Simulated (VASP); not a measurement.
# Ba2IBrF2 (P4mm) in VASP: further runs

The runs below take Ba2IBrF2 through single point, with LDA, PBEsol+D3(BJ).

Program: VASP 6.6.1. These are calculated values, not measurements. Logs are shortened: lines on timing, memory, paths and dates and some standing lists are left out, and cuts for length are marked.

## 1. The cell of the first run

The structure is tetragonal, space group P4mm (No. 99). Conventional cell: a = 4.452 Å, b = 4.452 Å, c = 7.629 Å, α = 90.00°, β = 90.00°, γ = 90.00°. Within 3.5 Å of Ba (site symmetry 4mm) lie 4 F at 2.59 Å and 4 I at 3.46 Å. Within 3.5 Å of Ba (site symmetry 4mm) lie 4 F at 2.63 Å and 4 Br at 3.35 Å and 1 I at 3.46 Å. Within 4.6 Å of I (site symmetry 4mm) lie 6 Ba at 3.46 to 4.16 Å and 4 F at 3.56 Å and 4 Br at 3.91 Å and 4 I at 4.45 Å. Br (site symmetry 4mm) has 6 Ba at 3.35 to 3.87 Å and 4 F at 3.38 Å and 4 I at 3.91 Å and 4 Br at 4.45 Å within 4.5 Å. Within 3.4 Å of F (site symmetry 2mm) lie 4 Ba at 2.59 to 2.63 Å and 4 F at 3.15 Å and 2 Br at 3.38 Å.

## 2. Single point, LDA

Contents of INCAR:

```
  PREC = Accurate
  ENCUT = 600
  EDIFF = 1E-6
  ISMEAR = 0
  SIGMA = 0.02
  LREAL = F
  LASPH = T
  NELM = 120
  ALGO = Normal
  ISIF = 2
  LWAVE = F
  LCHARG = F
  GGA = CA
  NBANDS = 33
  GGA_COMPAT = F
```

Contents of KPOINTS:

```
regular mesh
0
Gamma
  4 4 2
```

Contents of POSCAR:

```
Ba2IBrF2
1.0
    4.4520636737      0.0000000000      0.0000000000
    0.0000000000      4.4520636737      0.0000000000
    0.0000000000      0.0000000000      7.6288578983
Ba I Br F
2 1 1 2
Direct
    0.5000000000      0.5000000000      0.8291705916
    0.0000000000      0.0000000000      0.1861471014
    0.0000000000      0.0000000000      0.6402673466
    0.5000000000      0.5000000000      0.3369256058
    0.5000000000      0.0000000000      0.0037446773
    0.0000000000      0.5000000000      0.0037446773
```

Potentials or basis: VASP PAW LDA potentials, release 64 (Ba_sv, I, Br, F).

Started as:

```console
cat potpaw_LDA.64/Ba_sv/POTCAR potpaw_LDA.64/I/POTCAR potpaw_LDA.64/Br/POTCAR potpaw_LDA.64/F/POTCAR > POTCAR
mpirun -np 1 vasp_std > vasp.out
```

OUTCAR:

```text
PREC = Accurate
   ENCUT = 600
   EDIFF = 1E-6
   ISMEAR = 0
   LREAL = F
   LASPH = T
   NELM = 120
   ISIF = 2
   GGA = CA

 ion  position               nearest neighbor table
   1  0.500  0.500  0.829-   5 2.59   6 2.59   5 2.59   6 2.59   3 3.46   3 3.46   3 3.46   3 3.46
                             4 3.76   2 4.16   2 4.16   2 4.16   2 4.16
   2  0.000  0.000  0.186-   5 2.63   6 2.63   6 2.63   5 2.63   4 3.35   4 3.35   4 3.35   4 3.35
                             3 3.46   1 4.16   1 4.16   1 4.16   1 4.16
   3  0.000  0.000  0.640-   1 3.46   1 3.46   1 3.46   1 3.46   2 3.46
   4  0.500  0.500  0.337-   2 3.35   2 3.35   2 3.35   2 3.35   1 3.76
   5  0.500  0.000  0.004-   1 2.59   1 2.59   2 2.63   2 2.63
   6  0.000  0.500  0.004-   1 2.59   1 2.59   2 2.63   2 2.63

  LATTYP: Found a simple tetragonal cell.
 ALAT       =     4.4520636737
 C/A-ratio  =     1.7135554335

  Lattice vectors:

 A1 = (   4.4520636737,   0.0000000000,   0.0000000000)
 A2 = (   0.0000000000,   4.4520636737,   0.0000000000)
 A3 = (   0.0000000000,   0.0000000000,   7.6288578983)

Analysis of symmetry for initial positions (statically):
=====================================================================
 Subroutine PRICEL returns:
 Original cell was already a primitive cell.

 Routine SETGRP: Setting up the symmetry group for a
 simple tetragonal supercell.

 Subroutine GETGRP returns: Found  8 space group operations
 (whereof  8 operations were pure point group operations)
 out of a pool of 16 trial point group operations.

The static configuration has the point symmetry C_4v.

Analysis of symmetry for dynamics (positions and initial velocities):
=====================================================================
 Subroutine PRICEL returns:
 Original cell was already a primitive cell.

 Routine SETGRP: Setting up the symmetry group for a
 simple tetragonal supercell.

 Subroutine GETGRP returns: Found  8 space group operations
 (whereof  8 operations were pure point group operations)
 out of a pool of 16 trial point group operations.

The dynamic configuration has the point symmetry C_4v.

 Subroutine INISYM returns: Found  8 space group operations
 (whereof  8 operations are pure point group operations),
 and found     1 'primitive' translations

----------------------------------------------------------------------------------------

                                     Primitive cell

  volume of cell :     151.2106

  direct lattice vectors                    reciprocal lattice vectors
     4.452063674  0.000000000  0.000000000     0.224614937  0.000000000  0.000000000
     0.000000000  4.452063674  0.000000000     0.000000000  0.224614937  0.000000000
     0.000000000  0.000000000  7.628857898     0.000000000  0.000000000  0.131081220

  length of vectors
     4.452063674  4.452063674  7.628857898     0.224614937  0.224614937  0.131081220

  position of ions in fractional coordinates (direct lattice)
     0.500000000  0.500000000  0.829170592
     0.000000000  0.000000000  0.186147101
     0.000000000  0.000000000  0.640267347
     0.500000000  0.500000000  0.336925606
     0.500000000  0.000000000  0.003744677
     0.000000000  0.500000000  0.003744677

  ion indices of the primitive-cell ions
   primitive index   ion index
                 1           1
                 2           2
                 3           3
                 4           4
                 5           5
                 6           6

----------------------------------------------------------------------------------------

 KPOINTS: regular mesh

Automatic generation of k-mesh.
 Grid dimensions read from file:
 generate k-points for:    4    4    2

 Generating k-lattice:

  Cartesian coordinates                     Fractional coordinates (reciprocal lattice)
     0.056153734  0.000000000  0.000000000     0.250000000  0.000000000  0.000000000
     0.000000000  0.056153734  0.000000000     0.000000000  0.250000000  0.000000000
     0.000000000  0.000000000  0.065540610     0.000000000  0.000000000  0.500000000

  Length of vectors
     0.056153734  0.056153734  0.065540610

  Shift w.r.t. Gamma in fractional coordinates (k-lattice)
     0.000000000  0.000000000  0.000000000

 Subroutine IBZKPT returns following result:
 ===========================================

 Found     12 irreducible k-points:

 Following reciprocal coordinates:
            Coordinates               Weight
  0.000000  0.000000  0.000000      1.000000
  0.250000  0.000000  0.000000      4.000000
  0.500000  0.000000  0.000000      2.000000
  0.250000  0.250000  0.000000      4.000000
  0.500000  0.250000  0.000000      4.000000
  0.500000  0.500000  0.000000      1.000000
  0.000000  0.000000  0.500000      1.000000
  0.250000  0.000000  0.500000      4.000000
  0.500000  0.000000  0.500000      2.000000
  0.250000  0.250000  0.500000      4.000000
  0.500000  0.250000  0.500000      4.000000
  0.500000  0.500000  0.500000      1.000000
   k-points           NKPTS =     12   k-points in BZ     NKDIM =     12   number of bands    NBANDS=     33
   number of dos      NEDOS =    301   number of ions     NIONS =      6
   total plane-waves  NPLWV =  82944
   dimension x,y,z NGX =    36 NGY =   36 NGZ =   64
   dimension x,y,z NGXF=    72 NGYF=   72 NGZF=  128
   ions per type =               2   1   1   2
   NGX,Y,Z   is equivalent  to a cutoff of  13.44, 13.44, 13.95 a.u.
   NGXF,Y,Z  is equivalent  to a cutoff of  26.89, 26.89, 27.89 a.u.
 SYSTEM =  unknown system
   PREC   = accura    normal or accurate (medium, high low for compatibility)
   ISTART =      0    job   : 0-new  1-cont  2-samecut
   ICHARG =      2    charge: 1-file 2-atom 10-const
   ISPIN  =      1    spin polarized calculation?
   LNONCOLLINEAR =      F non collinear calculations
   LSORBIT =      F    spin-orbit coupling
   LASPH  =      T    aspherical Exc in radial PAW
   ENCUT  =  600.0 eV  44.10 Ry    6.64 a.u.   8.89  8.89 15.24*2*pi/ulx,y,z
   NELM   =    120;   NELMIN=  2; NELMDL= -5     # of ELM steps
   EDIFF  = 0.1E-05   stopping-criterion for ELM
   LREAL  =      F    real-space projection
   EDIFFG = 0.1E-04   stopping-criterion for IOM
   NSW    =      0    number of steps for IOM
   IBRION =     -1    ionic relax: 0-MD 1-quasi-New 2-CG
   NFREE  =      0    steps in history (QN), initial steepest desc. (CG)
   ISIF   =      2    stress and relaxation
   ISYM   =      2    0-nonsym 1-usesym 2-fastsym
   POTIM  = 0.5000    time-step for ionic-motion
   TEBEG  =    0.0;   TEEND  =   0.0 temperature during run
   PSTRESS=    0.0 pullay stress
   NELECT =      48.0000    total number of electrons
   NUPDOWN=      -1.0000    fix difference up-down
   EMIN   =  10.00;   EMAX   =-10.00  energy-range for DOS
   EFERMI =   0.00;   METHOD = LEGACY
   ISMEAR =     0;   SIGMA  =   0.02  broadening in eV -4-tet -1-fermi 0-gaus
   EFERMI_NEDOS =   21; number of points for ismear=-14 and -15
   IALGO  =     38    algorithm
   IMIX   =      4    mixing-type and parameters
     AMIX     =   0.40;   BMIX     =  1.00
     AMIX_MAG =   1.60;   BMIX_MAG =  1.00
  volume/ion in A,a.u.               =      25.20       170.07
  Fermi-wavevector in a.u.,A,eV,Ry     =   1.116763  2.110377 16.968647  1.247160
  Thomas-Fermi vector in A             =   2.253380
   LORBIT       =      0    0 simple, 1 ext, 2 COOP (PROOUT), +10 PAW based schemes
   GGA     = CA    functional components
   LHFCALC =     F    Hartree Fock is set to
   AEXX    =    0.0000 exact exchange contribution
   IVDW    =     0    specifies the selected vdW correction
   LEPSILON=     F    determine dielectric tensor
   LRPA    =     F    only Hartree local field effects (RPA)
 non-spin polarized calculation
 Gauss-broadening in eV      SIGMA  =   0.02
  energy-cutoff  :      600.00
  volume of cell :      151.21
 maximum number of plane-waves:      5062
 NGX is ok and might be reduce to    36
   NGX = 17   NGY = 17   NGZ = 31

 number of electron      47.9999995 magnetization

 Free energy of the ion-electron system (eV)
  ---------------------------------------------------
  ext. energy  EPLUGINS =         0.00000000
  ---------------------------------------------------
  free energy    TOTEN  =       -31.49095843 eV

  energy without entropy =      -31.49095843  energy(sigma->0) =      -31.49095843

 E-fermi :   1.6426     XC(G=0):  -9.6064

 val. band max:        1.4657368861   @ k =   0.0000   0.0000   0.0000
 cond. band min:       5.4829150103   @ k =   0.0000   0.0000   0.0000
 fundamental gap:      4.0171781242
 Fermi energy:         1.6425545463

 k-point     1 :       0.0000    0.0000    0.0000
  band No.  band energies     occupation
      1     -24.0742      2.00000
      2     -23.8230      2.00000
      3     -19.9787      2.00000
      4     -19.9325      2.00000
      5     -11.6138      2.00000
      6      -9.8318      2.00000
[... 25 lines left out ...]
     32       9.1759      0.00000
     33       9.1912      0.00000

 k-point     2 :       0.2500    0.0000    0.0000
  band No.  band energies     occupation
      1     -24.0098      2.00000
      2     -23.8290      2.00000
      3     -20.0264      2.00000
      4     -19.9881      2.00000
      5     -11.6539      2.00000
      6     -10.0496      2.00000
[... 25 lines left out ...]
     32       8.2340      0.00000
     33       8.6802      0.00000
[... 322 lines left out ...]
     32       8.9341      0.00000
     33       9.4443      0.00000

 k-point    12 :       0.5000    0.5000    0.5000
  band No.  band energies     occupation
      1     -23.8286      2.00000
      2     -23.8251      2.00000
      3     -20.1661      2.00000
      4     -20.1661      2.00000
      5     -11.4925      2.00000
      6      -9.7166      2.00000
[... 25 lines left out ...]
     32       9.7272      0.00000
     33       9.7284      0.00000

------------------------ aborting loop because EDIFF is reached ----------------------------------------

  FORCE on cell =-STRESS in cart. coord.  units (eV):
  Direction    XX          YY          ZZ          XY          YZ          ZX
  --------------------------------------------------------------------------------------
  -------------------------------------------------------------------------------------
  Total        0.9719421      0.9719421      0.7183204      0.0000000      0.0000000      0.0000000
  in kB       10.2983756     10.2983756      7.6110841      0.0000000      0.0000000      0.0000000
  external PRESSURE =       9.4026117 kB  Pullay stress =       0.0000000 kB

 VOLUME and BASIS-vectors are now :
 -----------------------------------------------------------------------------
  energy-cutoff  :      600.00
  volume of cell :      151.21
      direct lattice vectors                 reciprocal lattice vectors
     4.452063674  0.000000000  0.000000000     0.224614937  0.000000000  0.000000000
     0.000000000  4.452063674  0.000000000     0.000000000  0.224614937  0.000000000
     0.000000000  0.000000000  7.628857898     0.000000000  0.000000000  0.131081220

 POSITION                                       TOTAL-FORCE (eV/Angst)
 -----------------------------------------------------------------------------------
      2.22603      2.22603      6.32562         0.000000     -0.000000     -0.156321
      0.00000      0.00000      1.42009         0.000000     -0.000000      0.128516
      0.00000      0.00000      4.88451         0.000000     -0.000000     -0.029805
      2.22603      2.22603      2.57036         0.000000      0.000000      0.027751
      2.22603      0.00000      0.02857         0.000000     -0.000000      0.014930
      0.00000      2.22603      0.02857        -0.000000      0.000000      0.014930
 -----------------------------------------------------------------------------------
    total drift:                                0.000000      0.000000      0.000669

  FREE ENERGIE OF THE ION-ELECTRON SYSTEM (eV)
  ---------------------------------------------------
  free  energy   TOTEN  =       -31.4909584286 eV

  energy  without entropy=      -31.4909584286  energy(sigma->0) =      -31.49095843
```

Run time: 64 s. Hardware: 1 thread of Intel Xeon Platinum 8488C (Sapphire Rapids), shared host; peak memory 0.27 GiB.

What came out:

* Free energy: -31.4910 eV
* Pressure: 0.9 GPa
* Largest force: 0.156 eV/Å
* Band gap on the k mesh: 4.02 eV

Forces in eV/Å, atoms in the order of the input:
```
Ba   0.000  0.000 -0.156
Ba   0.000  0.000  0.129
I    0.000  0.000 -0.030
Br   0.000  0.000  0.028
F    0.000  0.000  0.015
F    0.000  0.000  0.015
```

Caveat: spin-orbit coupling is left out, which moves the levels of the heavy elements.

(Continued in part 2 of 2.)
